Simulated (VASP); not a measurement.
# K2LiAlH6 (Fm-3m) in VASP: notebook

K2LiAlH6 is run at these levels: PBEsol; tasks: single point, relaxation of cell and atoms, relaxation of the atoms.

Everything below comes from runs of VASP 6.6.1. Logs are shortened: lines on timing, memory, paths and dates and some standing lists are left out, and cuts for length are marked.

## Step 1: The cell of the first run

The structure is cubic, space group Fm-3m (No. 225). The conventional cell has a = 7.712 Å, b = 7.712 Å, c = 7.712 Å, α = 90.00°, β = 90.00°, γ = 90.00°. K (site symmetry -43m) has 12 H at 2.73 Å and 4 Li at 3.34 Å and 4 Al at 3.34 Å within 3.6 Å. Within 2.7 Å of Li (site symmetry m-3m) lie 6 H at 2.07 Å. Within 2.4 Å of Al (site symmetry m-3m) lie 6 H at 1.78 Å. Within 2.4 Å of H (site symmetry 4mm) lie 1 Al at 1.78 Å and 1 Li at 2.07 Å.

## Step 2: Single point, PBEsol

INCAR reads:

```
  PREC = Accurate
  ENCUT = 520
  EDIFF = 1E-6
  ISMEAR = 0
  SIGMA = 0.02
  LREAL = F
  LASPH = T
  NELM = 60
  ALGO = Normal
  ISIF = 2
  LWAVE = F
  LCHARG = F
  GGA = PS
  NBANDS = 26
```

KPOINTS reads:

```
Automatic mesh
0
Gamma
  6 6 6
```

POSCAR reads:

```
K2LiAlH6
1.0
    0.0000000000      3.8561419173      3.8561419173
    3.8561419173      0.0000000000      3.8561419173
    3.8561419173      3.8561419173      0.0000000000
K Li Al H
2 1 1 6
Direct
    0.7500000000      0.7500000000      0.7500000000
    0.2500000000      0.2500000000      0.2500000000
    0.5000000000      0.5000000000      0.5000000000
    0.0000000000      0.0000000000      0.0000000000
    0.7688618151      0.2311381849      0.2311381849
    0.7688618151      0.2311381849      0.7688618151
    0.2311381849      0.7688618151      0.7688618151
    0.2311381849      0.7688618151      0.2311381849
    0.2311381849      0.2311381849      0.7688618151
    0.7688618151      0.7688618151      0.2311381849
```

Potentials or basis: VASP PAW PBE potentials, release 64 (K_sv, Li_sv, Al, H).

The run is started by

```console
$ cat potpaw_PBE.64/K_sv/POTCAR potpaw_PBE.64/Li_sv/POTCAR potpaw_PBE.64/Al/POTCAR potpaw_PBE.64/H/POTCAR > POTCAR
$ mpirun -np 1 vasp_std > vasp.out
```

OUTCAR:

```text
PREC = Accurate
   ENCUT = 520
   EDIFF = 1E-6
   ISMEAR = 0
   LREAL = F
   LASPH = T
   NELM = 60
   ISIF = 2
   GGA = PS

 ion  position               nearest neighbor table
   1  0.750  0.750  0.750-   4 3.34   4 3.34   4 3.34   4 3.34
   2  0.250  0.250  0.250-   4 3.34   4 3.34   4 3.34   4 3.34
   3  0.500  0.500  0.500-
   4  0.000  0.000  0.000-   5 1.78   6 1.78   7 1.78   8 1.78   9 1.78  10 1.78   1 3.34   1 3.34
                             1 3.34   2 3.34   2 3.34   2 3.34   2 3.34   1 3.34
   5  0.769  0.231  0.231-   4 1.78
   6  0.769  0.231  0.769-   4 1.78
   7  0.231  0.769  0.769-   4 1.78
   8  0.231  0.769  0.231-   4 1.78
   9  0.231  0.231  0.769-   4 1.78
  10  0.769  0.769  0.231-   4 1.78

  LATTYP: Found a face centered cubic cell.
 ALAT       =     7.7122838346

  Lattice vectors:

 A1 = (   0.0000000000,   3.8561419173,   3.8561419173)
 A2 = (   3.8561419173,   0.0000000000,   3.8561419173)
 A3 = (   3.8561419173,   3.8561419173,   0.0000000000)

Analysis of symmetry for initial positions (statically):
=====================================================================
 Subroutine PRICEL returns:
 Original cell was already a primitive cell.

 Routine SETGRP: Setting up the symmetry group for a
 face centered cubic supercell.

 Subroutine GETGRP returns: Found 48 space group operations
 (whereof 48 operations were pure point group operations)
 out of a pool of 48 trial point group operations.

The static configuration has the point symmetry O_h .

Analysis of symmetry for dynamics (positions and initial velocities):
=====================================================================
 Subroutine PRICEL returns:
 Original cell was already a primitive cell.

 Routine SETGRP: Setting up the symmetry group for a
 face centered cubic supercell.

 Subroutine GETGRP returns: Found 48 space group operations
 (whereof 48 operations were pure point group operations)
 out of a pool of 48 trial point group operations.

The dynamic configuration has the point symmetry O_h .

 Subroutine INISYM returns: Found 48 space group operations
 (whereof 48 operations are pure point group operations),
 and found     1 'primitive' translations

----------------------------------------------------------------------------------------

                                     Primitive cell

  volume of cell :     114.6804

  direct lattice vectors                    reciprocal lattice vectors
     0.000000000  3.856141917  3.856141917    -0.129663278  0.129663278  0.129663278
     3.856141917  0.000000000  3.856141917     0.129663278 -0.129663278  0.129663278
     3.856141917  3.856141917  0.000000000     0.129663278  0.129663278 -0.129663278

  length of vectors
     5.453408198  5.453408198  5.453408198     0.224583385  0.224583385  0.224583385

  position of ions in fractional coordinates (direct lattice)
     0.750000000  0.750000000  0.750000000
     0.250000000  0.250000000  0.250000000
     0.500000000  0.500000000  0.500000000
     0.000000000  0.000000000  0.000000000
     0.768861815  0.231138185  0.231138185
     0.768861815  0.231138185  0.768861815
     0.231138185  0.768861815  0.768861815
     0.231138185  0.768861815  0.231138185
     0.231138185  0.231138185  0.768861815
     0.768861815  0.768861815  0.231138185

  ion indices of the primitive-cell ions
   primitive index   ion index
                 1           1
                 2           2
                 3           3
                 4           4
                 5           5
                 6           6
                 7           7
                 8           8
                 9           9
                10          10

----------------------------------------------------------------------------------------

 KPOINTS: Automatic mesh

Automatic generation of k-mesh.
 Grid dimensions read from file:
 generate k-points for:    6    6    6

 Generating k-lattice:

  Cartesian coordinates                     Fractional coordinates (reciprocal lattice)
    -0.021610546  0.021610546  0.021610546     0.166666667  0.000000000  0.000000000
     0.021610546 -0.021610546  0.021610546     0.000000000  0.166666667  0.000000000
     0.021610546  0.021610546 -0.021610546     0.000000000  0.000000000  0.166666667

  Length of vectors
     0.037430564  0.037430564  0.037430564

  Shift w.r.t. Gamma in fractional coordinates (k-lattice)
     0.000000000  0.000000000  0.000000000

 Subroutine IBZKPT returns following result:
 ===========================================

 Found     16 irreducible k-points:

 Following reciprocal coordinates:
            Coordinates               Weight
  0.000000  0.000000  0.000000      1.000000
  0.166667  0.000000  0.000000      8.000000
  0.333333  0.000000  0.000000      8.000000
  0.500000  0.000000  0.000000      4.000000
  0.166667  0.166667  0.000000      6.000000
  0.333333  0.166667  0.000000     24.000000
[... 8 lines left out ...]
 -0.333333  0.333333  0.166667     24.000000
 -0.333333  0.500000  0.166667     12.000000
   k-points           NKPTS =     16   k-points in BZ     NKDIM =     16   number of bands    NBANDS=     26
   number of dos      NEDOS =    301   number of ions     NIONS =     10
   total plane-waves  NPLWV =  74088
   dimension x,y,z NGX =    42 NGY =   42 NGZ =   42
   dimension x,y,z NGXF=    84 NGYF=   84 NGZF=   84
   ions per type =               2   1   1   6
   NGX,Y,Z   is equivalent  to a cutoff of  12.80, 12.80, 12.80 a.u.
   NGXF,Y,Z  is equivalent  to a cutoff of  25.61, 25.61, 25.61 a.u.
 SYSTEM =  unknown system
   PREC   = accura    normal or accurate (medium, high low for compatibility)
   ISTART =      0    job   : 0-new  1-cont  2-samecut
   ICHARG =      2    charge: 1-file 2-atom 10-const
   ISPIN  =      1    spin polarized calculation?
   LNONCOLLINEAR =      F non collinear calculations
   LSORBIT =      F    spin-orbit coupling
   LASPH  =      T    aspherical Exc in radial PAW
   ENCUT  =  520.0 eV  38.22 Ry    6.18 a.u.  10.14 10.14 10.14*2*pi/ulx,y,z
   NELM   =     60;   NELMIN=  2; NELMDL= -5     # of ELM steps
   EDIFF  = 0.1E-05   stopping-criterion for ELM
   LREAL  =      F    real-space projection
   EDIFFG = 0.1E-04   stopping-criterion for IOM
   NSW    =      0    number of steps for IOM
   IBRION =     -1    ionic relax: 0-MD 1-quasi-New 2-CG
   NFREE  =      0    steps in history (QN), initial steepest desc. (CG)
   ISIF   =      2    stress and relaxation
   ISYM   =      2    0-nonsym 1-usesym 2-fastsym
   POTIM  = 0.5000    time-step for ionic-motion
   TEBEG  =    0.0;   TEEND  =   0.0 temperature during run
   PSTRESS=    0.0 pullay stress
   NELECT =      30.0000    total number of electrons
   NUPDOWN=      -1.0000    fix difference up-down
   EMIN   =  10.00;   EMAX   =-10.00  energy-range for DOS
   EFERMI =   0.00;   METHOD = LEGACY
   ISMEAR =     0;   SIGMA  =   0.02  broadening in eV -4-tet -1-fermi 0-gaus
   EFERMI_NEDOS =   21; number of points for ismear=-14 and -15
   IALGO  =     38    algorithm
   IMIX   =      4    mixing-type and parameters
     AMIX     =   0.40;   BMIX     =  1.00
     AMIX_MAG =   1.60;   BMIX_MAG =  1.00
  volume/ion in A,a.u.               =      11.47        77.39
  Fermi-wavevector in a.u.,A,eV,Ry     =   1.047013  1.978568 14.915211  1.096237
  Thomas-Fermi vector in A             =   2.181876
   LORBIT       =      0    0 simple, 1 ext, 2 COOP (PROOUT), +10 PAW based schemes
   GGA     = PS    functional components
   LHFCALC =     F    Hartree Fock is set to
   AEXX    =    0.0000 exact exchange contribution
   IVDW    =     0    specifies the selected vdW correction
   LEPSILON=     F    determine dielectric tensor
   LRPA    =     F    only Hartree local field effects (RPA)
 non-spin polarized calculation
 Gauss-broadening in eV      SIGMA  =   0.02
  energy-cutoff  :      520.00
  volume of cell :      114.68
 maximum number of plane-waves:      3119
 NGX is ok and might be reduce to    42
   NGX = 21   NGY = 21   NGZ = 21

 number of electron      30.0000008 magnetization

 Free energy of the ion-electron system (eV)
  ---------------------------------------------------
  ext. energy  EPLUGINS =         0.00000000
  ---------------------------------------------------
  free energy    TOTEN  =       -30.96334064 eV

  energy without entropy =      -30.96334064  energy(sigma->0) =      -30.96334064

 E-fermi :   0.7831     XC(G=0):  -8.8087

 val. band max:        0.5413167821   @ k =   0.5000   0.5000   0.0000
 cond. band min:       2.8799143595   @ k =   0.0000   0.0000   0.0000
 fundamental gap:      2.3385975774
 Fermi energy:         0.7831022261

 k-point     1 :       0.0000    0.0000    0.0000
  band No.  band energies     occupation
      1     -44.0190      2.00000
      2     -28.3350      2.00000
      3     -28.2744      2.00000
      4     -12.0424      2.00000
      5     -12.0424      2.00000
      6     -12.0424      2.00000
[... 18 lines left out ...]
     25       9.8483      0.00000
     26       9.8483      0.00000

 k-point     2 :       0.1667    0.0000    0.0000
  band No.  band energies     occupation
      1     -44.0189      2.00000
      2     -28.3307      2.00000
      3     -28.2783      2.00000
      4     -12.0446      2.00000
      5     -12.0325      2.00000
      6     -12.0325      2.00000
[... 18 lines left out ...]
     25       9.7182      0.00000
[... 376 lines left out ...]
     25       9.0736      0.00000
     26       9.0844      0.00000

 k-point    16 :      -0.3333    0.5000    0.1667
  band No.  band energies     occupation
      1     -44.0190      2.00000
      2     -28.3084      2.00000
      3     -28.2983      2.00000
      4     -12.2148      2.00000
      5     -12.1508      2.00000
      6     -12.0504      2.00000
[... 18 lines left out ...]
     25       8.9652      0.00000
     26       9.0379      0.00000

------------------------ aborting loop because EDIFF is reached ----------------------------------------

  FORCE on cell =-STRESS in cart. coord.  units (eV):
  Direction    XX          YY          ZZ          XY          YZ          ZX
  --------------------------------------------------------------------------------------
  -------------------------------------------------------------------------------------
  Total        0.0079234      0.0079234      0.0079234      0.0000000      0.0000000      0.0000000
  in kB        0.1106960      0.1106960      0.1106960      0.0000000      0.0000000      0.0000000
  external PRESSURE =       0.1106960 kB  Pullay stress =       0.0000000 kB

 VOLUME and BASIS-vectors are now :
 -----------------------------------------------------------------------------
  energy-cutoff  :      520.00
  volume of cell :      114.68
      direct lattice vectors                 reciprocal lattice vectors
     0.000000000  3.856141917  3.856141917    -0.129663278  0.129663278  0.129663278
     3.856141917  0.000000000  3.856141917     0.129663278 -0.129663278  0.129663278
     3.856141917  3.856141917  0.000000000     0.129663278  0.129663278 -0.129663278

 POSITION                                       TOTAL-FORCE (eV/Angst)
 -----------------------------------------------------------------------------------
      5.78421      5.78421      5.78421         0.000000     -0.000000     -0.000000
      1.92807      1.92807      1.92807         0.000000      0.000000      0.000000
      3.85614      3.85614      3.85614         0.000000      0.000000      0.000000
      0.00000      0.00000      0.00000         0.000000      0.000000      0.000000
      1.78260      3.85614      3.85614         0.000788      0.000000      0.000000
      3.85614      5.92968      3.85614         0.000000     -0.000788      0.000000
      5.92968      3.85614      3.85614        -0.000788      0.000000      0.000000
      3.85614      1.78260      3.85614         0.000000      0.000788      0.000000
      3.85614      3.85614      1.78260         0.000000      0.000000      0.000788
      3.85614      3.85614      5.92968         0.000000      0.000000     -0.000788
 -----------------------------------------------------------------------------------
    total drift:                               -0.000000     -0.000000      0.000000

  FREE ENERGIE OF THE ION-ELECTRON SYSTEM (eV)
  ---------------------------------------------------
  free  energy   TOTEN  =       -30.9633406444 eV

  energy  without entropy=      -30.9633406444  energy(sigma->0) =      -30.96334064
```

Run time: 51 s. Hardware: 1 thread of AMD EPYC 7R13 (Zen 3), shared host; peak memory 0.24 GiB.

What came out:

```yaml
Free_energy: -30.9633 eV
Band_gap_on_the_k_mesh: 2.34 eV (least direct gap 2.90 eV)
```

Caveat: the cutoff is under 1.25 times the usual one of these potentials, so pressure, stress and relaxed cells hold a basis-set (Pulay) error; the PAW data sets were made with another functional, which shifts forces and pressure a little. A k mesh can miss the band edges.

## Step 3: Single point, PBEsol (11.81 Å³/atom)

This run uses another cell than the first one, of 11.81 Å³/atom.

INCAR reads:

```
PREC = Accurate
ENCUT = 520
EDIFF = 1E-7
ISMEAR = 0
SIGMA = 0.02
LREAL = False
LASPH = True
NELM = 80
ALGO = Normal
ISIF = 2
LWAVE = False
LCHARG = True
GGA = PS
LELF = True
LVHAR = True
NBANDS = 26
```

KPOINTS is that of step 2.

POSCAR reads:

```
K2LiAlH6
1.0
    0.0000000000      3.8943240234      3.8943240234
    3.8943240234      0.0000000000      3.8943240234
    3.8943240234      3.8943240234      0.0000000000
K Li Al H
2 1 1 6
Direct
    0.7500000000      0.7500000000      0.7500000000
    0.2500000000      0.2500000000      0.2500000000
    0.5000000000      0.5000000000      0.5000000000
    0.0000000000      0.0000000000      0.0000000000
    0.7701989033      0.2298010967      0.2298010967
    0.7701989033      0.2298010967      0.7701989033
    0.2298010967      0.7701989033      0.7701989033
    0.2298010967      0.7701989033      0.2298010967
    0.2298010967      0.2298010967      0.7701989033
    0.7701989033      0.7701989033      0.2298010967
```

Potentials or basis: VASP PAW PBE potentials, release 64 (K_sv, Li_sv, Al, H).

The run is started by

```console
$ cat potpaw_PBE.64/K_sv/POTCAR potpaw_PBE.64/Li_sv/POTCAR potpaw_PBE.64/Al/POTCAR potpaw_PBE.64/H/POTCAR > POTCAR
$ mpirun -np 1 vasp_std > vasp.out
```

It took 60 s on 1 thread of AMD EPYC 7R13 (Zen 3), shared host; peak memory 0.25 GiB.

It converged, with:

| Property | Result |
| --- | --- |
| Free energy | -30.9563 eV |
| Band gap on the k mesh | 2.26 eV (least direct gap 2.80 eV) |

Levels at points of the mesh, in eV from the valence-band top:
| k point | band 12 | band 13 | band 14 | band 15 | band 16 | band 17 | band 18 | band 19 |
| --- | --- | --- | --- | --- | --- | --- | --- | --- |
| (0.00, 0.00, 0.00) | -2.85 | -2.85 | -0.54 | -0.54 | 2.26 | 5.26 | 5.26 | 5.26 |
| (0.50, 0.00, 0.00) | -2.33 | -2.33 | -1.17 | -1.17 | 3.08 | 4.08 | 6.00 | 6.00 |
| (0.50, 0.50, 0.00) | -2.60 | -2.60 | -2.20 | 0.00 | 3.54 | 4.87 | 4.87 | 5.72 |

Caveat: the cutoff is under 1.25 times the usual one of these potentials, so pressure, stress and relaxed cells hold a basis-set (Pulay) error; the PAW data sets were made with another functional, which shifts forces and pressure a little. A k mesh can miss the band edges.

## Step 4: Single point, PBEsol (12.16 Å³/atom)

This run uses another cell than the first one, of 12.16 Å³/atom.

INCAR reads:

```
SYSTEM = K2LiAlH6
PREC = Accurate ; ENCUT = 520
EDIFF = 1E-7 ; ISMEAR = 0
SIGMA = 0.02 ; LREAL = .FALSE.
LASPH = .TRUE. ; NELM = 100
ALGO = Normal ; ISIF = 2
LWAVE = .FALSE. ; LCHARG = .FALSE.
GGA = PS ; NBANDS = 26
```

KPOINTS reads:

```
Automatic mesh
0
G
  6 6 6
  0 0 0
```

POSCAR reads:

```
K2LiAlH6
1.0
    0.0000000000      3.9317717440      3.9317717440
    3.9317717440      0.0000000000      3.9317717440
    3.9317717440      3.9317717440      0.0000000000
K Li Al H
2 1 1 6
Direct
    0.7500000000      0.7500000000      0.7500000000
    0.2500000000      0.2500000000      0.2500000000
    0.5000000000      0.5000000000      0.5000000000
    0.0000000000      0.0000000000      0.0000000000
    0.7715502875      0.2284497125      0.2284497125
    0.7715502875      0.2284497125      0.7715502875
    0.2284497125      0.7715502875      0.7715502875
    0.2284497125      0.7715502875      0.2284497125
    0.2284497125      0.2284497125      0.7715502875
    0.7715502875      0.7715502875      0.2284497125
```

The run is started by

```console
$ cat potpaw_PBE.64/K_sv/POTCAR potpaw_PBE.64/Li_sv/POTCAR potpaw_PBE.64/Al/POTCAR potpaw_PBE.64/H/POTCAR > POTCAR
$ mpirun -np 1 vasp_std > vasp.out
```

Wall time 56 s (1 thread of AMD EPYC 7R13 (Zen 3), shared host); peak memory 0.25 GiB.

The run converged. Its results:

```yaml
Free_energy: -30.9311 eV
Band_gap_on_the_k_mesh: 2.19 eV (least direct gap 2.70 eV)
```

Levels at points of the mesh, in eV from the valence-band top:
```csv
k point,band 11,band 12,band 13,band 14,band 15,band 16,band 17,band 18,band 19,band 20
"(0.00, 0.00, 0.00)",-2.79,-2.79,-2.79,-0.51,-0.51,2.19,5.19,5.19,5.19,5.74
"(0.50, 0.00, 0.00)",-3.66,-2.31,-2.31,-1.12,-1.12,3.04,4.04,5.96,5.96,6.50
"(0.50, 0.50, 0.00)",-3.41,-2.58,-2.58,-2.13,0.00,3.53,4.85,4.85,5.72,6.32
```

Caveat: the cutoff is under 1.25 times the usual one of these potentials, so pressure, stress and relaxed cells hold a basis-set (Pulay) error; the PAW data sets were made with another functional, which shifts forces and pressure a little. A k mesh can miss the band edges.

[end of part 1 of 2]
